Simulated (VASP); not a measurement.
# RbBH4 (F-43m) in VASP: a series of runs

RbBH4 is run at these levels: PBEsol; tasks: single point, relaxation of cell and atoms.

Program: VASP 6.6.1. These are calculated values, not measurements. Logs are shortened: lines on timing, memory, paths and dates and some standing lists are left out, and cuts for length are marked.

### Step 1. The cell of the first run

It takes space group F-43m (No. 216, cubic). Conventional cell: a = 6.854 Å, b = 6.854 Å, c = 6.854 Å, α = 90.00°, β = 90.00°, γ = 90.00°. Within 3.8 Å of Rb (site symmetry -43m) lie 12 H at 2.90 Å and 6 B at 3.43 Å. Within 1.7 Å of B (site symmetry -43m) lie 4 H at 1.23 Å. Within 1.7 Å of H (site symmetry 3m) lie 1 B at 1.23 Å.

### Step 2. Single point, PBEsol

Input file INCAR:

```
SYSTEM = RbBH4
ALGO = Normal ; EDIFF = 1E-7
ENCUT = 520 ; GGA = PS
ISIF = 2 ; ISMEAR = 0
LASPH = .True. ; LCHARG = .True.
LELF = .True. ; LREAL = .False.
LVHAR = .True. ; LWAVE = .False.
NBANDS = 17 ; NELM = 80
PREC = Accurate ; SIGMA = 0.01
```

Input file KPOINTS:

```
k-points
0
Gamma
  4 4 4
  0 0 0
```

Input file POSCAR:

```
RbBH4
1.0
    0.0000000000      3.4270952915      3.4270952915
    3.4270952915      0.0000000000      3.4270952915
    3.4270952915      3.4270952915      0.0000000000
Rb B H
1 1 4
Direct
    0.0000000000      0.0000000000      0.0000000000
    0.5000000000      0.5000000000      0.5000000000
    0.6039641603      0.6039641603      0.6039641603
    0.1881075191      0.6039641603      0.6039641603
    0.6039641603      0.6039641603      0.1881075191
    0.6039641603      0.1881075191      0.6039641603
```

Potentials or basis: VASP PAW PBE potentials, release 64 (Rb_sv, B, H).

Command:

```bash
> cat potpaw_PBE.64/Rb_sv/POTCAR potpaw_PBE.64/B/POTCAR potpaw_PBE.64/H/POTCAR > POTCAR
> mpirun -np 1 vasp_std > vasp.out
```

OUTCAR:

```text
SYSTEM = RbBH4
   EDIFF = 1E-7
   ENCUT = 520
   GGA = PS
   ISIF = 2
   ISMEAR = 0
   LASPH = .True.
   LREAL = .False.
   NELM = 80
   PREC = Accurate

 ion  position               nearest neighbor table
   1  0.000  0.000  0.000-   4 2.90   5 2.90   6 2.90   3 2.90   3 2.90   3 2.90   6 2.90   4 2.90
                             6 2.90   5 2.90   4 2.90   5 2.90   2 3.43   2 3.43   2 3.43   2 3.43
   2  0.500  0.500  0.500-   4 1.23   5 1.23   6 1.23   3 1.23   1 3.43   1 3.43   1 3.43   1 3.43
                             1 3.43   1 3.43
   3  0.604  0.604  0.604-   2 1.23   1 2.90   1 2.90   1 2.90
   4  0.188  0.604  0.604-   2 1.23   1 2.90   1 2.90   1 2.90
   5  0.604  0.604  0.188-   2 1.23   1 2.90   1 2.90   1 2.90
   6  0.604  0.188  0.604-   2 1.23   1 2.90   1 2.90   1 2.90

  LATTYP: Found a face centered cubic cell.
 ALAT       =     6.8541905830

  Lattice vectors:

 A1 = (   0.0000000000,   3.4270952915,   3.4270952915)
 A2 = (   3.4270952915,   0.0000000000,   3.4270952915)
 A3 = (   3.4270952915,   3.4270952915,   0.0000000000)

Analysis of symmetry for initial positions (statically):
=====================================================================
 Subroutine PRICEL returns:
 Original cell was already a primitive cell.

 Routine SETGRP: Setting up the symmetry group for a
 face centered cubic supercell.

 Subroutine GETGRP returns: Found 24 space group operations
 (whereof 24 operations were pure point group operations)
 out of a pool of 48 trial point group operations.

The static configuration has the point symmetry T_d .

Analysis of symmetry for dynamics (positions and initial velocities):
=====================================================================
 Subroutine PRICEL returns:
 Original cell was already a primitive cell.

 Routine SETGRP: Setting up the symmetry group for a
 face centered cubic supercell.

 Subroutine GETGRP returns: Found 24 space group operations
 (whereof 24 operations were pure point group operations)
 out of a pool of 48 trial point group operations.

The dynamic configuration has the point symmetry T_d .

 Subroutine INISYM returns: Found 24 space group operations
 (whereof 24 operations are pure point group operations),
 and found     1 'primitive' translations

----------------------------------------------------------------------------------------

                                     Primitive cell

  volume of cell :      80.5023

  direct lattice vectors                    reciprocal lattice vectors
     0.000000000  3.427095292  3.427095292    -0.145896147  0.145896147  0.145896147
     3.427095292  0.000000000  3.427095292     0.145896147 -0.145896147  0.145896147
     3.427095292  3.427095292  0.000000000     0.145896147  0.145896147 -0.145896147

  length of vectors
     4.846644641  4.846644641  4.846644641     0.252699540  0.252699540  0.252699540

  position of ions in fractional coordinates (direct lattice)
     0.000000000  0.000000000  0.000000000
     0.500000000  0.500000000  0.500000000
     0.603964160  0.603964160  0.603964160
     0.188107519  0.603964160  0.603964160
     0.603964160  0.603964160  0.188107519
     0.603964160  0.188107519  0.603964160

  ion indices of the primitive-cell ions
   primitive index   ion index
                 1           1
                 2           2
                 3           3
                 4           4
                 5           5
                 6           6

----------------------------------------------------------------------------------------

 KPOINTS: k-points

Automatic generation of k-mesh.
 Grid dimensions read from file:
 generate k-points for:    4    4    4

 Generating k-lattice:

  Cartesian coordinates                     Fractional coordinates (reciprocal lattice)
    -0.036474037  0.036474037  0.036474037     0.250000000  0.000000000  0.000000000
     0.036474037 -0.036474037  0.036474037     0.000000000  0.250000000  0.000000000
     0.036474037  0.036474037 -0.036474037     0.000000000  0.000000000  0.250000000

  Length of vectors
     0.063174885  0.063174885  0.063174885

  Shift w.r.t. Gamma in fractional coordinates (k-lattice)
     0.000000000  0.000000000  0.000000000

 Subroutine IBZKPT returns following result:
 ===========================================

 Found      8 irreducible k-points:

 Following reciprocal coordinates:
            Coordinates               Weight
  0.000000  0.000000  0.000000      1.000000
  0.250000  0.000000  0.000000      8.000000
  0.500000  0.000000  0.000000      4.000000
  0.250000  0.250000  0.000000      6.000000
  0.500000  0.250000  0.000000     24.000000
 -0.250000  0.250000  0.000000     12.000000
  0.500000  0.500000  0.000000      3.000000
 -0.250000  0.500000  0.250000      6.000000
   k-points           NKPTS =      8   k-points in BZ     NKDIM =      8   number of bands    NBANDS=     17
   number of dos      NEDOS =    301   number of ions     NIONS =      6
   total plane-waves  NPLWV =  46656
   dimension x,y,z NGX =    36 NGY =   36 NGZ =   36
   dimension x,y,z NGXF=    72 NGYF=   72 NGZF=   72
   ions per type =               1   1   4
   NGX,Y,Z   is equivalent  to a cutoff of  12.35, 12.35, 12.35 a.u.
   NGXF,Y,Z  is equivalent  to a cutoff of  24.70, 24.70, 24.70 a.u.
 SYSTEM =  RbBH4
   PREC   = accura    normal or accurate (medium, high low for compatibility)
   ISTART =      0    job   : 0-new  1-cont  2-samecut
   ICHARG =      2    charge: 1-file 2-atom 10-const
   ISPIN  =      1    spin polarized calculation?
   LNONCOLLINEAR =      F non collinear calculations
   LSORBIT =      F    spin-orbit coupling
   LASPH  =      T    aspherical Exc in radial PAW
   ENCUT  =  520.0 eV  38.22 Ry    6.18 a.u.   9.01  9.01  9.01*2*pi/ulx,y,z
   NELM   =     80;   NELMIN=  2; NELMDL= -5     # of ELM steps
   EDIFF  = 0.1E-06   stopping-criterion for ELM
   LREAL  =      F    real-space projection
   EDIFFG = 0.1E-05   stopping-criterion for IOM
   NSW    =      0    number of steps for IOM
   IBRION =     -1    ionic relax: 0-MD 1-quasi-New 2-CG
   NFREE  =      0    steps in history (QN), initial steepest desc. (CG)
   ISIF   =      2    stress and relaxation
   ISYM   =      2    0-nonsym 1-usesym 2-fastsym
   POTIM  = 0.5000    time-step for ionic-motion
   TEBEG  =    0.0;   TEEND  =   0.0 temperature during run
   PSTRESS=    0.0 pullay stress
   NELECT =      16.0000    total number of electrons
   NUPDOWN=      -1.0000    fix difference up-down
   EMIN   =  10.00;   EMAX   =-10.00  energy-range for DOS
   EFERMI =   0.00;   METHOD = LEGACY
   ISMEAR =     0;   SIGMA  =   0.01  broadening in eV -4-tet -1-fermi 0-gaus
   EFERMI_NEDOS =   21; number of points for ismear=-14 and -15
   IALGO  =     38    algorithm
   IMIX   =      4    mixing-type and parameters
     AMIX     =   0.40;   BMIX     =  1.00
     AMIX_MAG =   1.60;   BMIX_MAG =  1.00
  volume/ion in A,a.u.               =      13.42        90.54
  Fermi-wavevector in a.u.,A,eV,Ry     =   0.955386  1.805417 12.418874  0.912761
  Thomas-Fermi vector in A             =   2.084218
   LORBIT       =      0    0 simple, 1 ext, 2 COOP (PROOUT), +10 PAW based schemes
   GGA     = PS    functional components
   LHFCALC =     F    Hartree Fock is set to
   AEXX    =    0.0000 exact exchange contribution
   IVDW    =     0    specifies the selected vdW correction
   LEPSILON=     F    determine dielectric tensor
   LRPA    =     F    only Hartree local field effects (RPA)
 non-spin polarized calculation
 Gauss-broadening in eV      SIGMA  =   0.01
  energy-cutoff  :      520.00
  volume of cell :       80.50
 maximum number of plane-waves:      2200
   NGX = 17   NGY = 17   NGZ = 17

 number of electron      15.9999998 magnetization

 Free energy of the ion-electron system (eV)
  ---------------------------------------------------
  ext. energy  EPLUGINS =         0.00000000
  ---------------------------------------------------
  free energy    TOTEN  =       -23.48315302 eV

  energy without entropy =      -23.48315302  energy(sigma->0) =      -23.48315302

 E-fermi :  -3.2871     XC(G=0):  -7.5164

 val. band max:       -3.3346792536   @ k =   0.0000   0.0000   0.0000
 cond. band min:       2.5009492468   @ k =   0.5000   0.5000   0.0000
 fundamental gap:      5.8356285004
 Fermi energy:        -3.2871062271

 k-point     1 :       0.0000    0.0000    0.0000
  band No.  band energies     occupation
      1     -26.9153      2.00000
      2     -11.0032      2.00000
      3     -11.0032      2.00000
      4     -11.0032      2.00000
      5      -9.0759      2.00000
      6      -3.3347      2.00000
      7      -3.3347      2.00000
      8      -3.3347      2.00000
      9       2.8915      0.00000
     10       4.1318      0.00000
     11       4.1318      0.00000
     12       4.1318      0.00000
     13       5.7269      0.00000
     14       5.7269      0.00000
     15       7.0572      0.00000
     16      11.4733      0.00000
     17      11.4733      0.00000

 k-point     2 :       0.2500    0.0000    0.0000
  band No.  band energies     occupation
      1     -26.9106      2.00000
      2     -11.2360      2.00000
      3     -11.0098      2.00000
      4     -11.0098      2.00000
      5      -8.6584      2.00000
      6      -3.9352      2.00000
      7      -3.4760      2.00000
      8      -3.4760      2.00000
      9       3.5673      0.00000
     10       4.1625      0.00000
     11       4.7680      0.00000
     12       4.7680      0.00000
     13       6.5776      0.00000
     14       6.5776      0.00000
     15       9.1009      0.00000
     16       9.2925      0.00000
     17       9.9144      0.00000

 k-point     3 :       0.5000    0.0000    0.0000
  band No.  band energies     occupation
      1     -26.9059      2.00000
      2     -11.4178      2.00000
      3     -11.0163      2.00000
      4     -11.0163      2.00000
      5      -8.2497      2.00000
      6      -4.5073      2.00000
      7      -3.6093      2.00000
      8      -3.6093      2.00000
      9       3.8444      0.00000
     10       5.0753      0.00000
     11       6.3680      0.00000
     12       6.3680      0.00000
     13       6.7490      0.00000
     14       6.7490      0.00000
     15       7.9880      0.00000
     16       8.7786      0.00000
     17       8.7786      0.00000

 k-point     4 :       0.2500    0.2500    0.0000
  band No.  band energies     occupation
      1     -26.9090      2.00000
      2     -11.1901      2.00000
      3     -11.0457      2.00000
      4     -11.0457      2.00000
      5      -8.6801      2.00000
      6      -4.0297      2.00000
      7      -3.4067      2.00000
      8      -3.4067      2.00000
      9       2.9853      0.00000
     10       3.9447      0.00000
     11       5.6310      0.00000
     12       5.6310      0.00000
     13       6.2328      0.00000
     14       7.0040      0.00000
     15       9.2671      0.00000
     16       9.3048      0.00000
     17       9.3048      0.00000

 k-point     5 :       0.5000    0.2500    0.0000
  band No.  band energies     occupation
      1     -26.9044      2.00000
      2     -11.2930      2.00000
      3     -11.0947      2.00000
      4     -11.0529      2.00000
      5      -8.4485      2.00000
      6      -4.2484      2.00000
      7      -3.6117      2.00000
      8      -3.5264      2.00000
      9       3.3208      0.00000
     10       4.8715      0.00000
     11       6.1480      0.00000
     12       6.8202      0.00000
     13       6.8999      0.00000
     14       7.3483      0.00000
     15       8.0542      0.00000
     16       8.0956      0.00000
     17       9.6241      0.00000

 k-point     6 :      -0.2500    0.2500    0.0000
  band No.  band energies     occupation
      1     -26.9059      2.00000
      2     -11.3018      2.00000
      3     -11.1014      2.00000
      4     -11.0171      2.00000
      5      -8.4102      2.00000
      6      -4.2713      2.00000
      7      -3.5926      2.00000
      8      -3.5648      2.00000
      9       3.9450      0.00000
     10       4.4847      0.00000
     11       5.3237      0.00000
     12       5.9732      0.00000
     13       6.6906      0.00000
     14       7.9431      0.00000
     15       8.0036      0.00000
     16       9.3779      0.00000
     17       9.4230      0.00000

 k-point     7 :       0.5000    0.5000    0.0000
  band No.  band energies     occupation
      1     -26.9029      2.00000
      2     -11.2297      2.00000
      3     -11.0888      2.00000
      4     -11.0888      2.00000
      5      -8.6600      2.00000
      6      -4.1245      2.00000
      7      -3.4435      2.00000
      8      -3.4435      2.00000
      9       2.5009      0.00000
     10       4.9934      0.00000
     11       6.5013      0.00000
     12       6.9351      0.00000
     13       7.6248      0.00000
     14       7.9771      0.00000
     15       7.9771      0.00000
     16       9.0720      0.00000
     17       9.0720      0.00000

 k-point     8 :      -0.2500    0.5000    0.2500
  band No.  band energies     occupation
      1     -26.9028      2.00000
      2     -11.1787      2.00000
      3     -11.1492      2.00000
      4     -11.1401      2.00000
      5      -8.4785      2.00000
      6      -4.1281      2.00000
      7      -3.7463      2.00000
      8      -3.4924      2.00000
      9       3.8263      0.00000
     10       4.2208      0.00000
     11       5.6850      0.00000
     12       6.9837      0.00000
     13       7.6978      0.00000
     14       8.0762      0.00000
     15       8.7361      0.00000
     16       8.7545      0.00000
     17       8.8302      0.00000

------------------------ aborting loop because EDIFF is reached ----------------------------------------

  FORCE on cell =-STRESS in cart. coord.  units (eV):
  Direction    XX          YY          ZZ          XY          YZ          ZX
  --------------------------------------------------------------------------------------
  -------------------------------------------------------------------------------------
  Total       -0.0125949     -0.0125949     -0.0125949      0.0000000      0.0000000     -0.0000000
  in kB       -0.2506669     -0.2506669     -0.2506669      0.0000000      0.0000000     -0.0000000
  external PRESSURE =      -0.2506669 kB  Pullay stress =       0.0000000 kB

 VOLUME and BASIS-vectors are now :
 -----------------------------------------------------------------------------
  energy-cutoff  :      520.00
  volume of cell :       80.50
      direct lattice vectors                 reciprocal lattice vectors
     0.000000000  3.427095292  3.427095292    -0.145896147  0.145896147  0.145896147
     3.427095292  0.000000000  3.427095292     0.145896147 -0.145896147  0.145896147
     3.427095292  3.427095292  0.000000000     0.145896147  0.145896147 -0.145896147

 POSITION                                       TOTAL-FORCE (eV/Angst)
 -----------------------------------------------------------------------------------
      0.00000      0.00000      0.00000        -0.000000     -0.000000      0.000000
      3.42710      3.42710      3.42710        -0.000000     -0.000000      0.000000
      4.13969      4.13969      4.13969         0.010018      0.010018      0.010018
      4.13969      2.71451      2.71451         0.010018     -0.010018     -0.010018
      2.71451      2.71451      4.13969        -0.010018     -0.010018      0.010018
      2.71451      4.13969      2.71451        -0.010018      0.010018     -0.010018
 -----------------------------------------------------------------------------------
    total drift:                               -0.000000     -0.000000     -0.000000

  FREE ENERGIE OF THE ION-ELECTRON SYSTEM (eV)
  ---------------------------------------------------
  free  energy   TOTEN  =       -23.4831530226 eV

  energy  without entropy=      -23.4831530226  energy(sigma->0) =      -23.48315302
```

Run time: 8.3 s. Hardware: 1 thread of Intel Xeon 6975P-C (Granite Rapids), shared host; peak memory 0.2 GiB.

What came out:

* Free energy: -23.4832 eV
* Pressure: 0.0 GPa
* Largest force: 0.017 eV/Å
* Band gap on the k mesh: 5.84 eV, indirect (least direct gap 5.94 eV)

Forces in eV/Å, atoms in the order of the input:
```
Rb   0.000  0.000  0.000
B    0.000  0.000  0.000
H    0.010  0.010  0.010
H    0.010 -0.010 -0.010
H   -0.010 -0.010  0.010
H   -0.010  0.010 -0.010
```

Levels at points of the mesh, in eV from the valence-band top:
| k point | band 6 | band 7 | band 8 | band 9 | band 10 | band 11 |
| --- | --- | --- | --- | --- | --- | --- |
| (0.00, 0.00, 0.00) | 0.00 | 0.00 | 0.00 | 6.23 | 7.47 | 7.47 |
| (0.50, 0.00, 0.00) | -1.17 | -0.27 | -0.27 | 7.18 | 8.41 | 9.70 |
| (0.50, 0.50, 0.00) | -0.79 | -0.11 | -0.11 | 5.84 | 8.33 | 9.84 |

Caveat: the PAW data sets were made with another functional, which shifts forces and pressure a little.

(Continued in part 2 of 2.)
